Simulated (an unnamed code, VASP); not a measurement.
## Cross-check of TaN between VASP and the unnamed code

One calculation is typed for both programs; each brings its own data sets. How far apart do they land? The cell is taken from a series of runs on this material, whose earlier steps may have relaxed, scaled, displaced or heated it; both programs get it as it stands.

Program: the unnamed code. Level of theory: plane waves, with VASP 6.6.1 beside it; LDA. Results are calculated unless marked as measured.

## (1) The structure

Symmetry: R-3m, No. 166, trigonal system. Conventional cell: a = 3.043 Å, b = 3.043 Å, c = 7.648 Å, α = 90.00°, β = 90.00°, γ = 120.00°. N has 6 Ta at 2.17 Å nearest. Ta has 6 N at 2.17 Å nearest. Farther neighbours and most contacts between anions are not listed.

## (2) the unnamed code: zone-centre phonons, LDA

The unnamed code runs on its PAW soft_1 files.

Second derivatives magnify differences that forces hide, and they need a tight electronic threshold.

input.yaml

```yaml
crystal:
  lattice:
    - [0.0370861304, 2.1891561756, 2.1891561756]
    - [2.1891561756, 0.0370861304, 2.1891561756]
    - [2.1891561756, 2.1891561756, 0.0370861304]
  atoms:
    - { symbol: "N", position: [0.0, 0.0, 0.0] }
    - { symbol: Ta, position: [0.5, 0.5, 0.5] }
kpoints:
  mp_grid: { grid: [16, 16, 16] }
hamiltonian:
  xc: lda
  pseudopotentials: { kind: paw, paw: { folder: soft_1 }, xc_functional: pbe }
scf:
  occupations: { method: methfessel_paxton, width: 0.2 }
output:
  eigenvalues: true
phonons:
  method: dfpt
```

Command:

```sh
dft run input.yaml --threads 4 --pin off --max-ram 10240MiB --backend cpu --events-out ev --progress --plain --runs-dir out
```

Numbers of over 12 decimals in the logs are rounded to 6 here.

Log:

```text
Engine: dft, aarch64-unknown-linux-gnu
Pseudopotentials: kind: paw
Pseudopotential: N, paw, valence charge 5, recommended cutoff 420 eV (normal), soft_1/N.paw
Pseudopotential: Ta, paw, valence charge 13, recommended cutoff 420 eV (normal), soft_1/Ta.paw
Functional definition: SPW92
  exchange = slater_x
  correlation = pw_c
Crystal: 2 atoms, lattice volume = 20.450 Å³
Basis set: ecut = 420 eV, 399 PW (Γ), exchange–correlation on 48×48×48 points (8 copies of the dense FFT grid, shifted against one another)
Bands: 13, of which v1, the nominal top of the filled ones, is band 9 counted from 1 (8 counted from 0)
Symmetry: 12 space group operations
k-points: 1098 of 4096 (irreducible under 2 space group operations, time reversal used)
Non-local potential: N, projectors of the file, l = 0: 2, l = 1: 2, l = 2: 1
Non-local potential: Ta, projectors of the file, l = 0: 3, l = 1: 2, l = 2: 2, l = 3: 1
PAW form: soft (Blöchl's): semilocal exchange-correlation on the pseudo side does not see the compensation charge
PAW frozen core: N, regenerated for the run's functional, and the local potential with it (the file was generated under x = pbe(κ = 0.804, μ = 0.219515), c = pbe(β = 0.066725))
PAW frozen core: Ta, regenerated for the run's functional, and the local potential with it (the file was generated under x = pbe(κ = 0.804, μ = 0.219515), c = pbe(β = 0.066725))
PAW one-centre angular grid: N, 110 points (default); XC on 64 Gauss nodes
PAW one-centre angular grid: Ta, 590 points (default); XC on 64 Gauss nodes
Initial density: superposition of atomic densities (chi_scale 0.1, normalization cell, long waves kept (reshape's long-wave potential 0.00 eV rms))
Initial wavefunctions: pseudopotential atomic-orbital guess
Functional: x = slater, c = lda
SCF iter   1: F=—  HF=-10059.593487 eV  |F-HF|=—  |Δ(HF+E_count)|=         —  Δρ=5.18e-2  dr2=5.65e-1  ethr=3.10e-3  ⟨swp⟩=5.0  Hψ=152227  notcnv=0
automatic band count: the SCF goes on with 17 bands, as 13 were too few: the levels above may hold too much charge
preconditioner: auto → none  [metal: Δε(μ)=0.004 eV  Ē_g=16.265 eV  σ=0.200 eV  W_gap=0.02  n_scr=8 (ndim 8)  ℏωp=26.0 eV  f_vac=0.000  D(μ)=0.82/eV (n_scr^D=8)  sad-step TF]
SCF iter   2: F=—  HF=-10059.542045 eV  |F-HF|=—  |Δ(HF+E_count)|=   5.14e-2  S|Δr|=    0.00e0  Δρ=3.64e-2  dr2=3.11e-1  ethr=3.10e-3  ⟨swp⟩=1.0  Hψ=27450  notcnv=0  defer=2
SCF iter   3: F=—  HF=-10059.465308 eV  |F-HF|=—  |Δ(HF+E_count)|=   7.67e-2  S|Δr|=    0.00e0  Δρ=2.98e-3  dr2=4.67e-4  ethr=1.73e-3  ⟨swp⟩=2.4  Hψ=24811  notcnv=0  defer=2
SCF iter   4: F=—  HF=-10059.465384 eV  |F-HF|=—  |Δ(HF+E_count)|=   7.58e-5  S|Δr|=    0.00e0  Δρ=6.68e-4  dr2=1.14e-4  ethr=2.59e-6  ⟨swp⟩=2.6  Hψ=34679  notcnv=0  defer=1675
SCF iter   5: F=—  HF=-10059.465356 eV  |F-HF|=—  |Δ(HF+E_count)|=   2.85e-5  S|Δr|=    0.00e0  Δρ=7.36e-5  dr2=1.01e-6  ethr=6.33e-7  ⟨swp⟩=2.5  Hψ=23079  notcnv=0  defer=1675
SCF iter   6: F=—  HF=-10059.465356 eV  |F-HF|=—  |Δ(HF+E_count)|=   1.71e-7  S|Δr|=    0.00e0  Δρ=7.90e-6  dr2=6.75e-9  ethr=5.61e-9  ⟨swp⟩=2.3  Hψ=23303  notcnv=0  defer=1872
SCF iter   7: F=—  HF=-10059.465356 eV  |F-HF|=—  |Δ(HF+E_count)|=  4.06e-10  S|Δr|=    0.00e0  Δρ=1.44e-6  dr2=1.32e-10  ethr=3.75e-11  ⟨swp⟩=2.5  Hψ=26187  notcnv=0  defer=1872
SCF iter   8: F=-10059.465356 eV  HF=-10059.465356 eV  |F-HF|=3.64e-12  |Δ(HF+E_count)|=  5.64e-11  S|Δr|=    0.00e0  Δρ=1.79e-7  dr2=3.45e-12  ethr=1.00e-12  ⟨swp⟩=9.7  Hψ=84790  notcnv=0
SCF 1 converged in 8 iterations: F = -10059.465356 eV  dr2 = 3.45e-12
  greatest PAW one-centre occupation: 0.999 electrons in one spin orbital (limit 2), on the Ta atom at site 1 (counted from 0), in its partial waves of l = 0
DFPT response loops at Γ: preconditioner auto → Kerker (q_TF=auto, 2.671 Å⁻¹) (partly filled bands, converged f_vac=0.000); β = 1.00, the filter's whole step (`scf.mixing.beta` (0.50) is not read by the response loops under this deck's `scf.mixing.preconditioner`; to damp them name `kerker` or `kerker_dos`, under which they read `scf.mixing.beta`, and type it under 1.00, their step now; both keys bind the ground state too); Broyden in place of MSR1
SCF converged after 8 iterations
Stability not checked: this state was not tested for a lower state beside it, because cold or Methfessel-Paxton smearing, or corrected tetrahedra, fill the levels in a way that the test cannot read (fill_not_monotonic; see scf.lower_state_search)
Free energy (F): -10059.465356 eV
Harris-Foulkes:  -10059.465356 eV  (|F-HF|=3.64e-12)
Internal energy: -10059.464525 eV  (E = F + TS)
E sigma→0 (E₀):  -10059.465148 eV
Entropy (-TS):   -0.000831 eV (-0.415 meV/atom)
Fermi energy:    22.108338 eV
--- Per-component energies (eV) ---
  E_band       = -36.863539
  E_kinetic    = 527.930403
  E_local      = -548.567438  (includes V_loc(G=0)·N_el)
  E_nonlocal   = 30.516112
  E_hartree    = 197.118585
  E_xc         = -379.635727
  E_vxc        = -311.977424  (∫ρ·V_xc dr)
  E_paw        = -8176.923075  (= ΣΔE_a)
  E_vpaw       = -129.003223  (= ΣTr[D̂ρ^β])
  E_aug_tail   = 0.000893  (compensation charges beyond the density's cutoff)
  E_ewald      = -1710.243319
  E_core_change = 0.339041  (= ΣΔE_core)
  E_smearing   = -0.000831  (= −TS)
  E_closure    = -0.000000  (closes the sum)
  Σ components = -10059.465356   (vs F -10059.465356, Δ=0.00e0)
--- Band table (eV; the first three rows and the last of 1098) ---
  k-point 0: bands = [... 5 lower, 18.1239, 18.2770, 18.2770, 19.6070, 20.0289, 20.0289, 22.1630, 22.1630, ... 4 higher]
  k-point 1: bands = [... 5 lower, 17.7209, 17.7901, 17.9207, 19.7952, 20.1838, 20.2407, 22.5843, 22.5875, ... 4 higher]
  k-point 2: bands = [... 5 lower, 16.7004, 16.9965, 17.1829, 20.1975, 20.5643, 20.5681, 23.6022, 23.6025, ... 4 higher]
  k-point 1097: bands = [... 5 lower, 11.4395, 14.4387, 14.4387, 23.9862, 23.9862, 24.1018, 26.2346, 29.8935, ... 4 higher]
--- Phonons (Γ-DFPT): 2 representative perturbations + reference, on 1098 of 4096 k-points (Σ response iterations 6) ---
  k mesh reduced under 2 symmetry operations, with k and −k counted as one. Each operation leaves every solved perturbation unchanged. A smaller set is not used because it would not reduce the number of displacements times k-points to solve
  ASR residual: 9.529e-5 → 0.000e0 eV/Å²; symmetrization residual: 6.267e-7 eV/Å²
  ASR residual per site (eV/Å²): 5.71e-5 9.53e-5
  Γ frequencies (cm⁻¹): 0.00 0.00 0.00 423.57 423.57 442.30
  non-analytic LO–TO correction: not included (Born effective charges unavailable; polar crystals: no LO–TO splitting at Γ)
```

The job ended after 24 s (4 threads of Arm Neoverse V1, shared host; peak memory 1.1 GiB).

In the SCF lines HF is the Harris–Foulkes energy and dr2 the Hartree energy of the density residual, in eV; the loop may stop once dr2 is under the threshold and the program's other checks hold. Hψ counts applications of the Hamiltonian.

## (3) VASP: zone-centre phonons, LDA

The same cell, functional (in two slightly different forms), mesh and smearing now go to VASP, with its own data sets.

Lines of VASP's logs that name or quote its potential files are left out.

INCAR

```
SYSTEM = TaN
PREC = Accurate
ENCUT = 600
EDIFF = 1E-08
NELM = 120
ISMEAR = 1
SIGMA = 0.2
LREAL = .FALSE.
ALGO = Normal
GGA = CA
NBANDS = 14
LASPH = .TRUE.
LORBIT = 11
LWAVE = .FALSE.
LCHARG = .FALSE.
ISIF = 2
IBRION = 8
GGA_COMPAT = .FALSE.
KPAR = 2
```

POSCAR

```
TaN
1.0
    0.0370861304      2.1891561756      2.1891561756
    2.1891561756      0.0370861304      2.1891561756
    2.1891561756      2.1891561756      0.0370861304
N Ta
1 1
Direct
    0.0000000000      0.0000000000      0.0000000000
    0.5000000000      0.5000000000      0.5000000000
```

KPOINTS

```
Automatic mesh
0
Gamma
16 16 16
0 0 0
```

The projector-augmented-wave data sets are N and Ta_pv (LDA family, release 64).

Command:

```sh
mpirun -np 2 vasp_std
```

Log:

```text
[banner, memory and clock lines left out]
running    2 mpi-ranks, on    1 nodes
 distrk:  each k-point on    1 cores,    2 groups
 distr:  one band on    1 cores,    1 groups

 POSCAR found type information on POSCAR N Ta
 POSCAR found :  2 types and       2 ions
 LDA part: xc-table for (Slater(with rela. corr.)+CA(PZ))
 , standard interpolation
 POSCAR, INCAR and KPOINTS ok, starting setup
 FFT: planning ... GRIDC
 FFT: planning ... GRID_SOFT
 FFT: planning ... GRID
 WAVECAR not read
 entering main loop
       N       E                     dE             d eps       ncg     rms          rms(c)
DAV:   1     0.940057416779E+02    0.94006E+02   -0.97866E+03 11676   0.135E+03
DAV:   2    -0.241293982907E+02   -0.11814E+03   -0.11144E+03 14334   0.330E+02
DAV:   3    -0.271604211891E+02   -0.30310E+01   -0.29985E+01 13454   0.473E+01
DAV:   4    -0.271753300645E+02   -0.14909E-01   -0.14902E-01 13798   0.349E+00
DAV:   5    -0.271754359206E+02   -0.10586E-03   -0.10585E-03 13318   0.267E-01    0.259E+01
DAV:   6    -0.242879910627E+02    0.28874E+01   -0.65195E+00 12546   0.283E+01    0.110E+01
DAV:   7    -0.241831963443E+02    0.10479E+00   -0.38017E-01 15096   0.560E+00    0.734E+00
DAV:   8    -0.241450564253E+02    0.38140E-01   -0.12295E-01 14424   0.315E+00    0.123E+00
DAV:   9    -0.241418034959E+02    0.32529E-02   -0.91760E-03 13548   0.837E-01    0.267E-01
DAV:  10    -0.241416346746E+02    0.16882E-03   -0.44239E-04 15608   0.263E-01    0.806E-02
DAV:  11    -0.241416171971E+02    0.17478E-04   -0.40661E-05 12696   0.698E-02    0.147E-02
DAV:  12    -0.241416169983E+02    0.19875E-06   -0.23586E-06 15054   0.148E-02    0.347E-03
DAV:  13    -0.241416169822E+02    0.16073E-07   -0.69531E-08 13362   0.251E-03    0.850E-04
DAV:  14    -0.241416169815E+02    0.73123E-09   -0.26931E-09  9492   0.578E-04
   1 F= -.24141617E+02 E0= -.24141336E+02  d E =-.842323E-03
 Linear response reoptimize wavefunctions to high precision
DAV:   1    -0.241416169811E+02    0.37312E-09   -0.68751E-10  9300   0.278E-04
DAV:   2    -0.241416169812E+02   -0.22510E-10   -0.10639E-10  7434   0.922E-05
 Linear response DOF=           2
 Linear response progress:
  Degree of freedom:   1/  2
       N       E                     dE             d eps       ncg     rms          rms(c)
RMM:   1    -0.233223751232E+00   -0.23322E+00    0.15238E-01 66278   0.299E+00
RMM:   2    -0.229244776352E+00    0.39790E-02   -0.43278E-03 52625   0.503E-01    0.160E-01
RMM:   3    -0.230105126499E+00   -0.86035E-03   -0.93143E-04 47334   0.187E-01    0.808E-02
RMM:   4    -0.231477573962E+00   -0.13724E-02   -0.47687E-04 48215   0.130E-01    0.221E-02
RMM:   5    -0.231580175940E+00   -0.10260E-03   -0.19903E-05 55555   0.323E-02    0.300E-03
RMM:   6    -0.231582818987E+00   -0.26430E-05   -0.16850E-06 55385   0.722E-03    0.765E-04
RMM:   7    -0.231574891137E+00    0.79279E-05   -0.18198E-07 55510   0.194E-03    0.351E-04
RMM:   8    -0.231576725096E+00   -0.18340E-05   -0.24647E-08 59754   0.664E-04    0.105E-04
RMM:   9    -0.231576285142E+00    0.43995E-06   -0.78124E-09 58083   0.222E-04    0.254E-05
RMM:  10    -0.231576077874E+00    0.20727E-06   -0.47328E-09 62365   0.759E-05    0.130E-05
RMM:  11    -0.231576102757E+00   -0.24883E-07   -0.38593E-10 58163   0.242E-05    0.531E-06
RMM:  12    -0.231576131022E+00   -0.28265E-07    0.16470E-09 57648   0.938E-06    0.194E-06
RMM:  13    -0.231576129413E+00    0.16092E-08   -0.90501E-10 41416   0.446E-06    0.525E-07
 first order change of Fermi-energy  -0.49246E-04
 force on displaced ion       1 direction 1 :  -8.955  -0.266  -0.266
 Linear response progress:
  Degree of freedom:   2/  2
       N       E                     dE             d eps       ncg     rms          rms(c)
RMM:   1    -0.134300036852E+00   -0.13430E+00    0.11362E+01 32065   0.239E+01
RMM:   2    -0.163048517056E+00   -0.28748E-01   -0.27510E-02 48765   0.146E+00    0.110E-01
RMM:   3    -0.162410977321E+00    0.63754E-03   -0.20071E-03 57025   0.280E-01    0.509E-02
RMM:   4    -0.161980682200E+00    0.43030E-03   -0.16853E-04 61636   0.850E-02    0.186E-02
RMM:   5    -0.161809229514E+00    0.17145E-03   -0.17353E-05 61907   0.239E-02    0.476E-03
RMM:   6    -0.161798124268E+00    0.11105E-04   -0.25693E-06 59361   0.856E-03    0.832E-04
RMM:   7    -0.161796405368E+00    0.17189E-05   -0.70023E-07 62849   0.242E-03    0.295E-04
RMM:   8    -0.161798090119E+00   -0.16848E-05   -0.68455E-07 66206   0.828E-04    0.807E-05
RMM:   9    -0.161798900413E+00   -0.81029E-06   -0.39916E-07 62552   0.318E-04    0.419E-05
RMM:  10    -0.161799329059E+00   -0.42865E-06   -0.21470E-07 58080   0.198E-04    0.783E-06
RMM:  11    -0.161799336627E+00   -0.75685E-08   -0.11885E-07 68567   0.854E-05    0.510E-06
RMM:  12    -0.161799338901E+00   -0.22739E-08   -0.65661E-08 62074   0.432E-05    0.961E-07
 first order change of Fermi-energy   0.28174E-03
 force on displaced ion       2 direction 1 :  -8.957  -0.264  -0.264
 Linear response finished
```

Parts of OUTCAR (step 3):

```text
ion  position               nearest neighbor table
   1  0.000  0.000  0.000-   2 2.17   2 2.17   2 2.17   2 2.17   2 2.17   2 2.17
   2  0.500  0.500  0.500-   1 2.17   1 2.17   1 2.17   1 2.17   1 2.17   1 2.17

  LATTYP: Found a trigonal (rhomboedric) cell.
 ALAT       =     3.0961564727
 COS(alpha) =     0.5168666653

 Subroutine GETGRP returns: Found 12 space group operations
 (whereof 12 operations were pure point group operations)

The static configuration has the point symmetry D_3d.

 Found    417 irreducible k-points:

   k-points           NKPTS =    417   k-points in BZ     NKDIM =    417   number of bands    NBANDS=     14

   dimension x,y,z NGX =    28 NGY =   28 NGZ =   28
   dimension x,y,z NGXF=    56 NGYF=   56 NGZF=   56

   ENCUT  =  600.0 eV  44.10 Ry    6.64 a.u.   6.18  6.18  6.18*2*pi/ulx,y,z

   NELECT =      16.0000    total number of electrons

 k-points in reciprocal lattice and weights: Automatic mesh
   0.00000000  0.00000000  0.00000000       0.000
   0.06250000  0.00000000 -0.00000000       0.001
   0.12500000  0.00000000 -0.00000000       0.001
   0.18750000  0.00000000  0.00000000       0.001
   0.25000000  0.00000000 -0.00000000       0.001
   0.31250000  0.00000000 -0.00000000       0.001
   0.37500000  0.00000000  0.00000000       0.001
   0.43750000  0.00000000 -0.00000000       0.001
   0.50000000  0.00000000 -0.00000000       0.001
[...]
-0.43750000  0.50000000  0.43750000       0.001
   0.50000000  0.50000000  0.50000000       0.000

 average (electrostatic) potential at core
       1 -60.5896       2 -34.7145

  Total        0.5133521      0.5133521      0.5133521     -0.1134875     -0.1134875     -0.1134875
  in kB       40.2201032     40.2201032     40.2201032     -8.8915186     -8.8915186     -8.8915186
  external PRESSURE =      40.2201032 kB  Pullay stress =       0.0000000 kB

  energy-cutoff  :      600.00
  volume of cell :       20.45
      direct lattice vectors                 reciprocal lattice vectors
     0.037086130  2.189156176  2.189156176    -0.234285885  0.230383005  0.230383005
     2.189156176  0.037086130  2.189156176     0.230383005 -0.234285885  0.230383005
     2.189156176  2.189156176  0.037086130     0.230383005  0.230383005 -0.234285885

 POSITION                                       TOTAL-FORCE (eV/Angst)
 -----------------------------------------------------------------------------------
      0.00000      0.00000      0.00000        -0.000000      0.000000     -0.000000
      2.20770      2.20770      2.20770         0.000000     -0.000000      0.000000
 -----------------------------------------------------------------------------------
    total drift:                                0.000000      0.000000      0.000000

 Eigenvectors and eigenvalues of the dynamical matrix
 ----------------------------------------------------

   1 f  =   13.357330 THz    83.926581 2PiTHz  445.552578 cm-1    55.241454 meV
             X         Y         Z           dx          dy          dz
      0.000000  0.000000  0.000000    -0.556237   -0.556237   -0.556237
      2.207699  2.207699  2.207699     0.154706    0.154706    0.154706

   2 f  =   12.783076 THz    80.318433 2PiTHz  426.397505 cm-1    52.866529 meV
             X         Y         Z           dx          dy          dz
      0.000000  0.000000  0.000000    -0.770276    0.523254    0.247022
      2.207699  2.207699  2.207699     0.214331   -0.145596   -0.068734

   3 f  =   12.783076 THz    80.318433 2PiTHz  426.397505 cm-1    52.866529 meV
             X         Y         Z           dx          dy          dz
      0.000000  0.000000  0.000000    -0.159483   -0.587337    0.746820
      2.207699  2.207699  2.207699     0.044376    0.163428   -0.207804

   4 f/i=    0.000438 THz     0.002751 2PiTHz    0.014605 cm-1     0.001811 meV
             X         Y         Z           dx          dy          dz
      0.000000  0.000000  0.000000     0.154706    0.154706    0.154706
      2.207699  2.207699  2.207699     0.556237    0.556237    0.556237

   5 f/i=    0.001029 THz     0.006466 2PiTHz    0.034326 cm-1     0.004256 meV
             X         Y         Z           dx          dy          dz
      0.000000  0.000000  0.000000     0.122424    0.095917   -0.218341
      2.207699  2.207699  2.207699     0.439976    0.344712   -0.784688

   6 f/i=    0.001029 THz     0.006466 2PiTHz    0.034326 cm-1     0.004256 meV
             X         Y         Z           dx          dy          dz
      0.000000  0.000000  0.000000    -0.181437    0.196741   -0.015304
      2.207699  2.207699  2.207699    -0.652059    0.707060   -0.055001

 ELASTIC MODULI CONTR FROM IONIC RELAXATION (kBar)
 Direction    XX          YY          ZZ          XY          YZ          ZX
 --------------------------------------------------------------------------------
 XX           0.0000      0.0000      0.0000      0.0000      0.0000      0.0000
 YY           0.0000      0.0000      0.0000      0.0000      0.0000      0.0000
 ZZ           0.0000      0.0000      0.0000      0.0000      0.0000      0.0000
 XY           0.0000      0.0000      0.0000      0.0000      0.0000      0.0000
 YZ           0.0000      0.0000      0.0000      0.0000      0.0000      0.0000
 ZX           0.0000      0.0000      0.0000      0.0000      0.0000      0.0000
 --------------------------------------------------------------------------------
```

## (4) Differences

Known differences besides the potentials themselves: the two LDA forms differ slightly; the data sets hold 18 valence electrons in the unnamed code (on its PAW soft_1 files) and 16 in VASP; the cutoff is 420 eV in the unnamed code and 600 eV in VASP; VASP's log shows a relativistic correction to its local exchange, the unnamed code's none. Total energies have different zeros and are not compared.

Both answers:

```
                  quantity  unnamed  VASP  difference
optical mode 1 to 2 (cm⁻¹)   423.6  426.4     -0.66 %
     optical mode 3 (cm⁻¹)   442.3  445.6     -0.73 %
```

Modes are paired by rising frequency, not by their patterns, so a pair may set unlike modes beside each other; they are those without the splitting of longitudinal modes.

## (5) Summary of results

```json
{"r.m.s. difference of the optical zone-centre modes, each program's sorted by frequency (zone-centre phonons, LDA)": "3.0 cm⁻¹", "difference in optical mode 3 (zone-centre phonons, LDA)": "-0.7 %"}
```

What this shows: The r.m.s. difference of the optical zone-centre modes, each program's sorted by frequency is 3.0 cm⁻¹ (zone-centre phonons, LDA). The data sets hold unlike numbers of valence electrons (18 in the unnamed code and 16 in VASP), so part of the differences may come from the potentials. Among the rows given in per cent, the largest difference of the zone-centre phonons, LDA pair is in optical mode 3, -0.7 %. Such differences can come from data sets, numerical settings and the points named under the comparisons, not from the functional's error against experiment.

[Lines on the potential files, build, host, timing and source positions are cut from VASP's logs without a mark.]

[Logs are printed without paths, hosts, clocks, repeated set-up lines and the standing remarks that a program may print on its own settings, such as how far it seeks lower states.]

[Hosts, paths, dates, database ids (printed as entryN), source tags and the programs' standing remarks are cut or masked in the printed files.]

[VASP runs that did not converge can be left out without a line of their own.]
